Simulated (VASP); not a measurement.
Si: single point with PBE

The system is Si.

```
Si
1.0
     0.00000    2.71547    2.71547
     2.71547    0.00000    2.71547
     2.71547    2.71547    0.00000
Si
2
Direct
  0.33428 0.50000 0.50000
  0.75000 0.75000 0.75000
```

This cell differs from its parent crystal: atom 1 (Si) moved by (-0.450, -0.450) A along y and z.

```
Program                : VASP 6.6.1
Task                   : single point
Functional             : PBE
Potentials or basis    : VASP PAW PBE potentials, release 64 (Si)
Cutoff                 : 520 eV
k mesh                 : 10 × 10 × 10
Occupations            : gaussian, width 0.05 eV
Spin                   : no spin polarisation
Dipole correction      : no
Further INCAR settings : ALGO = Normal; EDIFF = 1e-06; NBANDS = 11
```

| Quantity | Value |
| --- | --- |
| Pressure | 18.3 GPa |
| Largest force | 11.546 eV/Å |
| Band gap on the k mesh | zero (band 4 reaches 6.79 eV, above the bottom of band 5 at 5.22 eV) |

Forces on the atoms (eV/Å):
```
Si  -7.783  6.030  6.030
Si   7.783 -6.030 -6.030
```

Stress tensor (GPa, compression positive):
```
 32.20 -24.87 -24.87
-24.87  11.34  15.73
-24.87  15.73  11.34
```

Levels at points of the mesh, in eV from the Fermi level:
```
           k point  band 2  band 3  band 4  band 5  band 6  band 7
(0.00, 0.00, 0.00)   -2.53    0.16    0.54    1.14    2.56    2.82
(0.50, 0.00, 0.00)   -8.98   -1.91   -0.63    1.56    2.77    4.64
(0.00, 0.50, 0.00)   -7.16   -2.65    0.38    0.68    0.89    4.81
(0.50, 0.50, 0.50)   -5.90   -2.90   -0.60    0.74    0.80    3.79
(0.50, 0.50, 0.00)   -7.05   -3.51   -2.66   -0.81    0.92    9.18
(0.00, 0.50, 0.50)   -7.88   -3.19   -2.07   -0.84    0.56    8.61
```

Run time: 50 s on 1 thread of Intel(R) Xeon(R) 6975P-C (Granite Rapids) (shared host), peak memory 0.22 GiB.

Caveat: the cell differs from its parent crystal (atom 1 (Si) moved by (-0.450, -0.450) A along y and z); forces of over 1 eV/Å act on the atoms, so gaps and moduli don't describe the material at rest.
